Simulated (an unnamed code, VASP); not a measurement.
## Cross-check of CaF2 (Fluorite) between VASP and the unnamed code

Wanted: the spread between two codes on one cell, functional and k mesh. The cell comes out of the VASP series on this material, whose earlier steps may have relaxed, scaled or displaced it; both programs get it as it stands.

Method: plane waves, with VASP 6.6.1 beside it; zone-centre phonons at PBE with D3(BJ), in the unnamed code.

## 1. The structure

Symmetry: Fm-3m, No. 225, cubic system. Conventional cell: a = 5.474 Å, b = 5.474 Å, c = 5.474 Å, α = 90.00°, β = 90.00°, γ = 90.00°. Nearest to Ca lie 8 F at 2.37 Å. F has 4 Ca at 2.37 Å nearest. Farther neighbours and most contacts between anions are not listed.

## 2. VASP: zone-centre phonons, PBE with D3(BJ)

Second derivatives magnify differences that forces hide, and they need a tight electronic threshold.

Lines of VASP's logs that name or quote its potential files are left out.

File INCAR:

```
SYSTEM = CaF2
PREC = Accurate
ENCUT = 520
EDIFF = 1E-08
NELM = 100
ISMEAR = 0
SIGMA = 0.05
LREAL = .FALSE.
ALGO = Normal
GGA = PE
IVDW = 12
NBANDS = 18
LORBIT = 11
LWAVE = .FALSE.
LCHARG = .FALSE.
KPAR = 2
IBRION = 6
NFREE = 2
POTIM = 0.015
ISIF = 2
NSW = 1
```

File POSCAR:

```
CaF2
1.0
    0.0000000000      2.7369642867      2.7369642867
    2.7369642867      0.0000000000      2.7369642867
    2.7369642867      2.7369642867      0.0000000000
Ca F
1 2
Direct
    0.0000000000      0.0000000000      0.0000000000
    0.2500000000      0.2500000000      0.2500000000
    0.7500000000      0.7500000000      0.7500000000
```

File KPOINTS:

```
Automatic mesh
0
Gamma
8 8 8
0 0 0
```

The projector-augmented-wave data sets are Ca_sv and F (PBE family, release 64).

Started as:

```sh
mpirun -np 2 vasp_std
```

Numbers of over 12 decimals in the logs are rounded to 6 here.

What it wrote:

```text
[banner, memory and clock lines left out]
running    2 mpi-ranks, on    1 nodes
 distrk:  each k-point on    1 cores,    2 groups
 distr:  one band on    1 cores,    1 groups

 POSCAR found type information on POSCAR CaF
 POSCAR found :  2 types and       3 ions
 LDA part: xc-table for (Slater+PW92), standard interpolation
 POSCAR, INCAR and KPOINTS ok, starting setup
 FFT: planning ... GRIDC
 FFT: planning ... GRID_SOFT
 FFT: planning ... GRID
 WAVECAR not read
 entering main loop
       N       E                     dE             d eps       ncg     rms          rms(c)
DAV:   1     0.218380970688E+03    0.21838E+03   -0.13830E+04  1044   0.136E+03
DAV:   2    -0.802650625430E+01   -0.22641E+03   -0.21844E+03  1288   0.362E+02
DAV:   3    -0.182502599645E+02   -0.10224E+02   -0.10187E+02  1148   0.826E+01
DAV:   4    -0.186354941775E+02   -0.38523E+00   -0.38489E+00  1742   0.124E+01
DAV:   5    -0.186384566111E+02   -0.29624E-02   -0.29624E-02  1192   0.120E+00    0.802E+00
DAV:   6    -0.173075988340E+02    0.13309E+01   -0.60793E+00  1082   0.170E+01    0.306E+00
DAV:   7    -0.173098300544E+02   -0.22312E-02   -0.15136E-01  1272   0.359E+00    0.170E+00
DAV:   8    -0.173288602392E+02   -0.19030E-01   -0.38390E-02  1212   0.214E+00    0.185E-01
DAV:   9    -0.173323379039E+02   -0.34777E-02   -0.77986E-03  1282   0.638E-01    0.138E-01
DAV:  10    -0.173330869716E+02   -0.74907E-03   -0.13962E-03  1126   0.297E-01    0.181E-02
DAV:  11    -0.173331098730E+02   -0.22901E-04   -0.59787E-05  1436   0.654E-02    0.115E-02
DAV:  12    -0.173331157518E+02   -0.58788E-05   -0.15064E-05  1290   0.366E-02    0.417E-03
DAV:  13    -0.173331156123E+02    0.13955E-06   -0.44587E-06  1290   0.174E-02    0.437E-03
DAV:  14    -0.173331152930E+02    0.31923E-06   -0.18383E-06  1102   0.971E-03    0.489E-04
DAV:  15    -0.173331153053E+02   -0.12278E-07   -0.29171E-08  1298   0.181E-03    0.267E-04
DAV:  16    -0.173331152881E+02    0.17269E-07   -0.21786E-09   900   0.474E-04    0.349E-05
DAV:  17    -0.173331152887E+02   -0.63892E-09   -0.62231E-10   558   0.180E-04
   1 F= -.17799656E+02 E0= -.17799656E+02  d E =-.327744E-17
[...]
2 F= -.17799157E+02 E0= -.17799157E+02  d E =-.326377E-17
[...]
3 F= -.17799157E+02 E0= -.17799157E+02  d E =-.326715E-17
[...]
4 F= -.17799134E+02 E0= -.17799134E+02  d E =-.340510E-17
 Finite differences progress:
  Degree of freedom:   2/  2
  Displacement:        1/  2
  Total:               3/  4
 bond charge predicted
       N       E                     dE             d eps       ncg     rms          rms(c)
DAV:   1    -0.173284989659E+02    0.40940E-02   -0.44338E+00  3440   0.156E+01    0.153E-01
DAV:   2    -0.173329323659E+02   -0.44334E-02   -0.49913E-02  3574   0.166E+00    0.959E-02
DAV:   3    -0.173326543621E+02    0.27800E-03   -0.11556E-03  5336   0.270E-01    0.426E-02
DAV:   4    -0.173325880780E+02    0.66284E-04   -0.33984E-04  3734   0.185E-01    0.142E-02
DAV:   5    -0.173325930891E+02   -0.50111E-05   -0.54353E-05  3530   0.553E-02    0.107E-02
DAV:   6    -0.173325933405E+02   -0.25143E-06   -0.18473E-06  4764   0.134E-02    0.516E-03
DAV:   7    -0.173325929800E+02    0.36052E-06   -0.17126E-06  3894   0.144E-02    0.108E-03
DAV:   8    -0.173325930083E+02   -0.28336E-07   -0.32158E-07  3602   0.481E-03    0.852E-04
DAV:   9    -0.173325930088E+02   -0.45065E-09   -0.79468E-09  2524   0.718E-04
   5 F= -.17799134E+02 E0= -.17799134E+02  d E =-.338736E-17
 Finite differences progress:
  Degree of freedom:   2/  2
  Displacement:        2/  2
  Total:               4/  4
```

From OUTCAR (step 2):

```text
ion  position               nearest neighbor table
   1  0.000  0.000  0.000-   3 2.37   3 2.37   3 2.37   2 2.37   3 2.37   2 2.37   2 2.37   2 2.37

  LATTYP: Found a face centered cubic cell.
 ALAT       =     5.4739285734

 Subroutine GETGRP returns: Found 48 space group operations
 (whereof 48 operations were pure point group operations)

The static configuration has the point symmetry O_h .

 Found     29 irreducible k-points:

   k-points           NKPTS =     29   k-points in BZ     NKDIM =     29   number of bands    NBANDS=     18

   dimension x,y,z NGX =    30 NGY =   30 NGZ =   30
   dimension x,y,z NGXF=    60 NGYF=   60 NGZF=   60

   ENCUT  =  520.0 eV  38.22 Ry    6.18 a.u.   7.20  7.20  7.20*2*pi/ulx,y,z

   NELECT =      24.0000    total number of electrons

 k-points in reciprocal lattice and weights: Automatic mesh
   0.00000000  0.00000000  0.00000000       0.002
   0.12500000  0.00000000  0.00000000       0.016
   0.25000000  0.00000000  0.00000000       0.016
   0.37500000  0.00000000  0.00000000       0.016
   0.50000000  0.00000000  0.00000000       0.008
   0.12500000  0.12500000  0.00000000       0.012
   0.25000000  0.12500000  0.00000000       0.047
   0.37500000  0.12500000  0.00000000       0.047
   0.50000000  0.12500000  0.00000000       0.047
[...]
-0.37500000  0.50000000  0.12500000       0.023
  -0.25000000  0.50000000  0.25000000       0.012

 Edisp (eV)   -0.46654

 average (electrostatic) potential at core
       1 -45.8983       2 -76.8681       3 -76.8679

 E-fermi :  -0.7216

 k-point     1 :       0.0000    0.0000    0.0000
  band No.  band energies     occupation
    ...
      8      -3.0920      2.00000
      9      -3.0838      2.00000
     10      -1.2602      2.00000
     11      -1.2572      2.00000
     12      -1.2553      2.00000
     13       6.2363      0.00000
     14       8.1357      0.00000
     15       8.1358      0.00000
     16      10.1519      0.00000
     17      10.1730      0.00000
    ...

 k-point     2 :       0.1250    0.0000    0.0000
  band No.  band energies     occupation
    ...
      8      -3.0147      2.00000
      9      -2.9699      2.00000
     10      -1.4364      2.00000
     11      -1.3308      2.00000
     12      -1.3283      2.00000
     13       6.6325      0.00000
     14       8.1660      0.00000
     15       8.1698      0.00000
     16      10.0378      0.00000
     17      10.1122      0.00000
    ...

 k-point     3 :       0.2500    0.0000    0.0000
  band No.  band energies     occupation
    ...
      8      -2.8332      2.00000
      9      -2.6697      2.00000
     10      -1.8153      2.00000
     11      -1.5121      2.00000
     12      -1.5103      2.00000
     13       7.5298      0.00000
     14       8.2381      0.00000
     15       8.2504      0.00000
     16       9.8050      0.00000
     17      10.0166      0.00000
    ...

 Edisp (eV)   -0.46654

  Total       0.01651     0.01526     0.01526     0.00000     0.03943     0.00000
  in kB       0.64500     0.59608     0.59608     0.00000     1.54079     0.00000
  external pressure =        0.61 kB  Pullay stress =        0.00 kB

  energy-cutoff  :      520.00
  volume of cell :       41.01
      direct lattice vectors                 reciprocal lattice vectors
     0.000000000  2.736964287  2.736964287    -0.182684152  0.182684152  0.182684152
     2.736964287  0.000000000  2.736964287     0.182684152 -0.182684152  0.182684152
     2.736964287  2.736964287  0.000000000     0.182684152  0.182684152 -0.182684152

 POSITION                                       TOTAL-FORCE (eV/Angst)
 -----------------------------------------------------------------------------------
      0.00000      0.00000      0.00000        -0.033146      0.000000      0.000000
      1.35348      1.36848      1.36848         0.069619      0.000000      0.000000
      4.10545      4.10545      4.10545        -0.036473      0.000000      0.000000
 -----------------------------------------------------------------------------------
    total drift:                               -0.000293     -0.000000     -0.000000

  FREE ENERGIE OF THE ION-ELECTRON SYSTEM (eV)
  ---------------------------------------------------
  free  energy   TOTEN  =       -17.7991340646 eV

  energy  without entropy=      -17.7991340646  energy(sigma->0) =      -17.79913406

 Eigenvectors and eigenvalues of the dynamical matrix
 ----------------------------------------------------

   1 f  =    9.532580 THz    59.894964 2PiTHz  317.972629 cm-1    39.423564 meV
             X         Y         Z           dx          dy          dz
      0.000000  0.000000  0.000000    -0.000000    0.000000   -0.000000
      1.368482  1.368482  1.368482     0.168586   -0.665704    0.168574
      4.105446  4.105446  4.105446    -0.168586    0.665704   -0.168574

   2 f  =    9.532580 THz    59.894964 2PiTHz  317.972629 cm-1    39.423564 meV
             X         Y         Z           dx          dy          dz
      0.000000  0.000000  0.000000     0.000000   -0.000000    0.000000
      1.368482  1.368482  1.368482    -0.104702    0.146633    0.683766
      4.105446  4.105446  4.105446     0.104702   -0.146633   -0.683766

   3 f  =    9.532580 THz    59.894964 2PiTHz  317.972629 cm-1    39.423564 meV
             X         Y         Z           dx          dy          dz
      0.000000  0.000000  0.000000     0.000000   -0.000000    0.000000
      1.368482  1.368482  1.368482    -0.678687   -0.187982   -0.063612
      4.105446  4.105446  4.105446     0.678687    0.187982    0.063612

   4 f  =    7.445782 THz    46.783225 2PiTHz  248.364538 cm-1    30.793264 meV
             X         Y         Z           dx          dy          dz
      0.000000  0.000000  0.000000    -0.491896    0.247226    0.429836
      1.368482  1.368482  1.368482     0.356386   -0.179119   -0.311423
      4.105446  4.105446  4.105446     0.356386   -0.179119   -0.311423

   5 f  =    7.445782 THz    46.783225 2PiTHz  248.364538 cm-1    30.793264 meV
             X         Y         Z           dx          dy          dz
      0.000000  0.000000  0.000000     0.007201   -0.601828    0.354391
      1.368482  1.368482  1.368482    -0.005217    0.436034   -0.256761
      4.105446  4.105446  4.105446    -0.005217    0.436034   -0.256761

   6 f  =    7.445782 THz    46.783225 2PiTHz  248.364538 cm-1    30.793264 meV
             X         Y         Z           dx          dy          dz
      0.000000  0.000000  0.000000     0.495811    0.254015    0.421296
      1.368482  1.368482  1.368482    -0.359222   -0.184038   -0.305235
      4.105446  4.105446  4.105446    -0.359222   -0.184038   -0.305235

   7 f/i=    0.008756 THz     0.055013 2PiTHz    0.292056 cm-1     0.036210 meV
             X         Y         Z           dx          dy          dz
      0.000000  0.000000  0.000000    -0.631531   -0.326644   -0.081430
      1.368482  1.368482  1.368482    -0.435830   -0.225423   -0.056196
      4.105446  4.105446  4.105446    -0.435830   -0.225423   -0.056196

   8 f/i=    0.008756 THz     0.055013 2PiTHz    0.292056 cm-1     0.036210 meV
             X         Y         Z           dx          dy          dz
      0.000000  0.000000  0.000000    -0.327402    0.636237   -0.013002
      1.368482  1.368482  1.368482    -0.225945    0.439078   -0.008973
      4.105446  4.105446  4.105446    -0.225945    0.439078   -0.008973

   9 f/i=    0.008756 THz     0.055013 2PiTHz    0.292056 cm-1     0.036210 meV
             X         Y         Z           dx          dy          dz
      0.000000  0.000000  0.000000    -0.078328   -0.025780    0.710885
      1.368482  1.368482  1.368482    -0.054055   -0.017791    0.490594
      4.105446  4.105446  4.105446    -0.054055   -0.017791    0.490594

 ELASTIC MODULI CONTR FROM IONIC RELAXATION (kBar)
 Direction    XX          YY          ZZ          XY          YZ          ZX
 --------------------------------------------------------------------------------
 XX          -0.0000     -0.0000     -0.0000     -0.0000     -0.0000     -0.0000
 YY          -0.0000     -0.0000     -0.0000     -0.0000      0.0000     -0.0000
 ZZ          -0.0000     -0.0000     -0.0000     -0.0000      0.0000     -0.0000
 XY          -0.0000     -0.0000     -0.0000    -76.1714     -0.0000     -0.0000
 YZ          -0.0000      0.0000      0.0000     -0.0000    -76.1714      0.0000
 ZX          -0.0000     -0.0000     -0.0000     -0.0000      0.0000    -76.1714
 --------------------------------------------------------------------------------

 total charge
# of ion       s       p       d       tot
------------------------------------------
    1        2.021   5.869   0.213   8.102
    2        1.733   4.390   0.000   6.123
    3        1.733   4.390   0.000   6.123
--------------------------------------------------
tot          5.487  14.648   0.213  20.348

[... 3 further parts left out ...]
```

CONTCAR:

```
CaF2
   1.00000000000000
     0.0000000000000000    2.7369642867000001    2.7369642867000001
     2.7369642867000001    0.0000000000000000    2.7369642867000001
     2.7369642867000001    2.7369642867000001    0.0000000000000000
  Ca              F
     1     2
Direct
     0.0000000000000000    0.0000000000000000    0.0000000000000000
     0.2527402622812601    0.2472597377187399    0.2472597377187399
     0.7500000000000000    0.7500000000000000    0.7500000000000000
```

[end of part 1 of 2]

[Lines on the potential files, build, host, timing and source positions are cut from VASP's logs without a mark.]

[Logs are printed without paths, hosts, clocks, repeated set-up lines and the standing remarks that a program may print on its own settings, such as how far it seeks lower states.]

[Hosts, paths, dates, database ids (printed as entryN), source tags and the programs' standing remarks are cut or masked in the printed files.]
